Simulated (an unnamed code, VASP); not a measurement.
# HfS2: VASP beside the unnamed code, part 2 of 3

Wanted: the spread between two codes on one cell, functional and k mesh. The cell is taken from a series of VASP runs on this material, whose earlier steps may have relaxed, scaled or displaced it; both programs get it as it stands.

VASP 6.6.1 and the unnamed code.

So far: Starting point; the unnamed code: zone-centre phonons, PBE.

### 3. VASP: zone-centre phonons, PBE

Level of this step: PBE; plane waves and PAW (Hf_pv, S) (VASP).

The same cell, functional and mesh now go to VASP, with its own data sets and cutoff.

Lines of VASP's logs that name or quote its potential files are left out.

File INCAR:

```
SYSTEM = HfS2
PREC = Accurate
ENCUT = 400
EDIFF = 1E-08
NELM = 100
ISMEAR = 0
SIGMA = 0.02
LREAL = .FALSE.
ALGO = Normal
GGA = PE
NBANDS = 17
LASPH = .TRUE.
LORBIT = 11
LWAVE = .FALSE.
LCHARG = .FALSE.
KPAR = 4
IBRION = 8
LEPSILON = .TRUE.
```

File POSCAR:

```
HfS2
1.0
    3.6396640000      0.0000000000      0.0000000000
   -1.8198320000      3.1520420000      0.0000000000
    0.0000000000      0.0000000000      6.0555620000
Hf S
1 2
Direct
    0.0000000000      0.0000000000      0.0000000000
    0.6666670000      0.3333330000      0.7618284402
    0.3333330000      0.6666670000      0.2381715598
```

File KPOINTS:

```
Automatic mesh
0
Gamma
12 12 8
0 0 0
```

Potentials, in the order of the species: Hf_pv and S (PBE family, release 64).

Run with:

```bash
$ mpirun -np 4 vasp_std
```

The program printed:

```text
[banner, memory and clock lines left out]
running    4 mpi-ranks, on    1 nodes
 distrk:  each k-point on    1 cores,    4 groups
 distr:  one band on    1 cores,    1 groups

 POSCAR found type information on POSCAR HfS
 POSCAR found :  2 types and       3 ions
 LDA part: xc-table for (Slater+PW92), standard interpolation
 POSCAR, INCAR and KPOINTS ok, starting setup
 FFT: planning ... GRIDC
 FFT: planning ... GRID_SOFT
 FFT: planning ... GRID
 WAVECAR not read
 entering main loop
       N       E                     dE             d eps       ncg     rms          rms(c)
DAV:   1     0.791622317587E+02    0.79162E+02   -0.96270E+03  4542   0.932E+02
DAV:   2    -0.202167979432E+02   -0.99379E+02   -0.96986E+02  5940   0.217E+02
DAV:   3    -0.246985680852E+02   -0.44818E+01   -0.44709E+01  5908   0.421E+01
DAV:   4    -0.247529134985E+02   -0.54345E-01   -0.54318E-01  6288   0.539E+00
DAV:   5    -0.247541013242E+02   -0.11878E-02   -0.11876E-02  6272   0.726E-01    0.486E+01
DAV:   6    -0.230090731054E+02    0.17450E+01   -0.48400E+00  5183   0.106E+01    0.364E+01
DAV:   7    -0.229720409031E+02    0.37032E-01   -0.16768E+00  6029   0.747E+00    0.357E+00
DAV:   8    -0.229147208206E+02    0.57320E-01   -0.27435E-01  5338   0.295E+00    0.176E+00
DAV:   9    -0.229116678554E+02    0.30530E-02   -0.26463E-02  5948   0.983E-01    0.725E-01
DAV:  10    -0.229117906942E+02   -0.12284E-03   -0.31183E-03  5751   0.297E-01    0.338E-01
DAV:  11    -0.229118603131E+02   -0.69619E-04   -0.12264E-04  5953   0.787E-02    0.160E-01
DAV:  12    -0.229118611378E+02   -0.82469E-06   -0.27232E-05  5642   0.284E-02    0.274E-02
DAV:  13    -0.229118640516E+02   -0.29138E-05   -0.68355E-06  5585   0.148E-02    0.922E-03
DAV:  14    -0.229118642852E+02   -0.23357E-06   -0.85753E-07  5984   0.581E-03    0.447E-03
DAV:  15    -0.229118643484E+02   -0.63244E-07   -0.22292E-08  5574   0.894E-04    0.217E-03
DAV:  16    -0.229118644090E+02   -0.60651E-07   -0.35478E-08  5011   0.992E-04    0.781E-04
DAV:  17    -0.229118643880E+02    0.21086E-07   -0.11601E-09  4068   0.185E-04    0.840E-04
DAV:  18    -0.229118643817E+02    0.63105E-08   -0.62379E-10  2752   0.128E-04
   1 F= -.22911864E+02 E0= -.22911864E+02  d E =-.111761E-47
 Linear response reoptimize wavefunctions to high precision
DAV:   1    -0.229118643880E+02   -0.63451E-08   -0.75850E-11  3492   0.570E-05
DAV:   2    -0.229118643880E+02   -0.48658E-10   -0.80655E-12  2665   0.205E-05
 Linear response G [H, r] |phi>, progress :
  Direction:   1
       N       E                     dE             d eps       ncg     rms
RMM:   1    -0.764062282801E+02   -0.76406E+02    0.12536E+03  5568   0.220E+02
RMM:   2    -0.885043826135E+02   -0.12098E+02   -0.64191E+01  8918   0.374E+01
RMM:   3    -0.887457551070E+02   -0.24137E+00   -0.44997E+00  9280   0.979E+00
RMM:   4    -0.887157003363E+02    0.30055E-01   -0.30157E-01  9643   0.258E+00
RMM:   5    -0.887148964583E+02    0.80388E-03   -0.41127E-02 10266   0.742E-01
RMM:   6    -0.887148614633E+02    0.34995E-04   -0.37563E-03  9927   0.205E-01
RMM:   7    -0.887148826061E+02   -0.21143E-04   -0.16559E-04 10128   0.633E-02
RMM:   8    -0.887148837776E+02   -0.11716E-05   -0.15376E-04 10102   0.211E-02
RMM:   9    -0.887148831655E+02    0.61210E-06   -0.12919E-04 10052   0.970E-03
RMM:  10    -0.887148831818E+02   -0.16280E-07    0.42275E-05  9709   0.647E-03
RMM:  11    -0.887148833158E+02   -0.13394E-06   -0.33022E-05  9528   0.551E-03
RMM:  12    -0.887148830074E+02    0.30832E-06   -0.10760E-04  9366   0.526E-03
RMM:  13    -0.887148833657E+02   -0.35823E-06   -0.96514E-05  8974   0.520E-03
RMM:  14    -0.887148828506E+02    0.51504E-06   -0.11913E-04  8649   0.517E-03
 Linear response G [H, r] |phi>, progress :
  Direction:   2
       N       E                     dE             d eps       ncg     rms
RMM:   1    -0.760664548246E+02   -0.76066E+02    0.11666E+03  5588   0.215E+02
RMM:   2    -0.889523754930E+02   -0.12886E+02   -0.59982E+01  8950   0.367E+01
RMM:   3    -0.891113602429E+02   -0.15898E+00   -0.40636E+00  9408   0.948E+00
RMM:   4    -0.890942026360E+02    0.17158E-01   -0.27502E-01  9550   0.251E+00
RMM:   5    -0.890944182778E+02   -0.21564E-03   -0.38259E-02 10261   0.739E-01
RMM:   6    -0.890946551001E+02   -0.23682E-03   -0.37646E-03  9821   0.203E-01
RMM:   7    -0.890946920207E+02   -0.36921E-04   -0.37291E-04 10071   0.610E-02
RMM:   8    -0.890946936070E+02   -0.15863E-05   -0.97269E-07 10095   0.198E-02
RMM:   9    -0.890946938314E+02   -0.22443E-06   -0.43660E-05 10082   0.906E-03
RMM:  10    -0.890946926904E+02    0.11410E-05    0.10326E-04  9725   0.608E-03
RMM:  11    -0.890946935649E+02   -0.87450E-06   -0.19235E-05  9621   0.532E-03
RMM:  12    -0.890946935029E+02    0.61992E-07   -0.13560E-04  9399   0.509E-03
RMM:  13    -0.890946932374E+02    0.26555E-06   -0.97039E-05  9044   0.504E-03
RMM:  14    -0.890946931628E+02    0.74616E-07   -0.14567E-04  8813   0.502E-03
[...]
HAMIL_LR internal error: the vector H(1)-e(1) S(1) |phi(0)> is not orthogonal t
 o |phi(0)>         462           8  1.362400409385175E-004
 HAMIL_LR internal error: the vector H(1)-e(1) S(1) |phi(0)> is not orthogonal t
 o |phi(0)>         462          10  1.501606619694878E-004
 HAMIL_LR internal error: the vector H(1)-e(1) S(1) |phi(0)> is not orthogonal t
[...]
HAMIL_LR internal error: the vector H(1)-e(1) S(1) |phi(0)> is not orthogonal t
 o |phi(0)>         480          10  1.304400400605754E-004
 HAMIL_LR internal error: the vector H(1)-e(1) S(1) |phi(0)> is not orthogonal t
 o |phi(0)>         538           8  1.018573535774975E-004
 HAMIL_LR internal error: the vector H(1)-e(1) S(1) |phi(0)> is not orthogonal t
 o |phi(0)>         538          11  1.398501969229610E-004
 HAMIL_LR internal error: the vector H(1)-e(1) S(1) |phi(0)> is not orthogonal t
 o |phi(0)>         488           6  1.018812791521216E-004
 HAMIL_LR internal error: the vector H(1)-e(1) S(1) |phi(0)> is not orthogonal t
 o |phi(0)>         550           8  1.403861356971976E-004
 HAMIL_LR internal error: the vector H(1)-e(1) S(1) |phi(0)> is not orthogonal t
 o |phi(0)>         550          10  1.687935071993836E-004
 HAMIL_LR internal error: the vector H(1)-e(1) S(1) |phi(0)> is not orthogonal t
 o |phi(0)>         562           8  1.224929767610697E-004
 HAMIL_LR internal error: the vector H(1)-e(1) S(1) |phi(0)> is not orthogonal t
 o |phi(0)>         562          10  1.362421858015841E-004
 HAMIL_LR internal error: the vector H(1)-e(1) S(1) |phi(0)> is not orthogonal t
 o |phi(0)>         493           8  1.309917725981534E-004
 HAMIL_LR internal error: the vector H(1)-e(1) S(1) |phi(0)> is not orthogonal t
 o |phi(0)>         493          10  1.364260474752896E-004
 HAMIL_LR internal error: the vector H(1)-e(1) S(1) |phi(0)> is not orthogonal t
 o |phi(0)>         497           8  1.104937976435273E-004
 HAMIL_LR internal error: the vector H(1)-e(1) S(1) |phi(0)> is not orthogonal t
 o |phi(0)>         508           9  1.027574001647995E-004
 HAMIL_LR internal error: the vector H(1)-e(1) S(1) |phi(0)> is not orthogonal t
 o |phi(0)>         574           8  1.115425650193153E-004
 HAMIL_LR internal error: the vector H(1)-e(1) S(1) |phi(0)> is not orthogonal t
 o |phi(0)>         574           9  1.010988828488990E-004
 HAMIL_LR internal error: the vector H(1)-e(1) S(1) |phi(0)> is not orthogonal t
 o |phi(0)>         513           8  1.029224021664964E-004
 HAMIL_LR internal error: the vector H(1)-e(1) S(1) |phi(0)> is not orthogonal t
 o |phi(0)>         517           8  1.151405042657616E-004
 HAMIL_LR internal error: the vector H(1)-e(1) S(1) |phi(0)> is not orthogonal t
 o |phi(0)>         528           8  1.418517718097430E-004
 HAMIL_LR internal error: the vector H(1)-e(1) S(1) |phi(0)> is not orthogonal t
 o |phi(0)>         528          11  1.970222157500617E-004
 HAMIL_LR internal error: the vector H(1)-e(1) S(1) |phi(0)> is not orthogonal t
 o |phi(0)>         528          16  1.077755559249763E-004
 HAMIL_LR internal error: the vector H(1)-e(1) S(1) |phi(0)> is not orthogonal t
 o |phi(0)>         532           8  1.497373662987778E-004
 HAMIL_LR internal error: the vector H(1)-e(1) S(1) |phi(0)> is not orthogonal t
 o |phi(0)>         532          10  1.928113505701573E-004
 HAMIL_LR internal error: the vector H(1)-e(1) S(1) |phi(0)> is not orthogonal t
 o |phi(0)>         536           8  1.486553788756480E-004
 HAMIL_LR internal error: the vector H(1)-e(1) S(1) |phi(0)> is not orthogonal t
 o |phi(0)>         536          10  2.048793224879294E-004
 HAMIL_LR internal error: the vector H(1)-e(1) S(1) |phi(0)> is not orthogonal t
 o |phi(0)>         529           9  1.231207675455163E-004
 HAMIL_LR internal error: the vector H(1)-e(1) S(1) |phi(0)> is not orthogonal t
 o |phi(0)>         540           8  1.131748559007623E-004
 HAMIL_LR internal error: the vector H(1)-e(1) S(1) |phi(0)> is not orthogonal t
 o |phi(0)>         540          10  1.680780319098032E-004
 HAMIL_LR internal error: the vector H(1)-e(1) S(1) |phi(0)> is not orthogonal t
 o |phi(0)>         545           8  1.206407740550180E-004
 HAMIL_LR internal error: the vector H(1)-e(1) S(1) |phi(0)> is not orthogonal t
 o |phi(0)>         545          10  1.703338004153364E-004
 HAMIL_LR internal error: the vector H(1)-e(1) S(1) |phi(0)> is not orthogonal t
 o |phi(0)>         560          10  1.167703669589515E-004
 HAMIL_LR internal error: the vector H(1)-e(1) S(1) |phi(0)> is not orthogonal t
 o |phi(0)>         572           9  1.141772116557832E-004
 HAMIL_LR internal error: the vector H(1)-e(1) S(1) |phi(0)> is not orthogonal t
 o |phi(0)>         576           8  1.184476191712150E-004
 HAMIL_LR internal error: the vector H(1)-e(1) S(1) |phi(0)> is not orthogonal t
 o |phi(0)>         576           9  1.009401267842436E-004
RMM:  13    -0.105532796319E+00   -0.55077E-08    0.95755E-08 51328   0.119E-04    0.602E-05
 first order change of Fermi-energy   0.38113E-03
 force on displaced ion       2 direction 1 :  -4.724  -0.000  -0.000
 Born effective charge ion    2 direction 1 :  -3.365  -0.000  -0.000
 Linear response progress:
  Degree of freedom:   4/  4
       N       E                     dE             d eps       ncg     rms          rms(c)
RMM:   1    -0.125642828685E+00   -0.12564E+00    0.26095E-02 10922   0.190E+00
RMM:   2    -0.124817710343E+00    0.82512E-03   -0.25438E-03  7389   0.308E-01    0.562E-01
RMM:   3    -0.125008052573E+00   -0.19034E-03   -0.56830E-04  7559   0.964E-02    0.303E-01
RMM:   4    -0.125307870913E+00   -0.29982E-03   -0.17495E-04  7836   0.498E-02    0.680E-02
RMM:   5    -0.125317468114E+00   -0.95972E-05   -0.69982E-06  8047   0.170E-02    0.134E-02
RMM:   6    -0.125292351913E+00    0.25116E-04   -0.26527E-06  7846   0.541E-03    0.697E-03
RMM:   7    -0.125289981937E+00    0.23700E-05   -0.12557E-06  8109   0.239E-03    0.172E-03
RMM:   8    -0.125298524367E+00   -0.85424E-05   -0.28290E-07  8228   0.102E-03    0.458E-04
RMM:   9    -0.125298446393E+00    0.77974E-07    0.26924E-08  8389   0.325E-04    0.264E-04
RMM:  10    -0.125297818804E+00    0.62759E-06    0.38974E-08  8086   0.246E-04    0.123E-04
RMM:  11    -0.125297942899E+00   -0.12410E-06   -0.54150E-08  8435   0.141E-04    0.558E-05
RMM:  12    -0.125298042755E+00   -0.99855E-07    0.48083E-08  8990   0.119E-04    0.164E-05
RMM:  13    -0.125297982694E+00    0.60060E-07    0.81221E-08  9182   0.108E-04    0.996E-06
RMM:  14    -0.125297998433E+00   -0.15739E-07    0.24089E-10  9097   0.105E-04    0.350E-06
RMM:  15    -0.125297995633E+00    0.27999E-08    0.42002E-08  8689   0.104E-04    0.121E-06
 first order change of Fermi-energy  -0.51574E+00
 force on displaced ion       2 direction 3 :   0.000  -0.000  -9.980
 Born effective charge ion    2 direction 3 :   0.000  -0.000  -0.871
 Born effective charges drift removed
 Linear response finished
```

Hardware: 4 MPI ranks of Intel Xeon Platinum 8488C (Sapphire Rapids), shared host.

(Continued in part 3 of 3.)

[Lines on the potential files, build, host, timing and source positions are cut from VASP's logs without a mark.]

[Logs are printed without paths, hosts, clocks, repeated set-up lines and the standing remarks that a program may print on its own settings, such as how far it seeks lower states.]

[Hosts, paths, dates, database ids (printed as entryN), source tags and the programs' standing remarks are cut or masked in the printed files.]
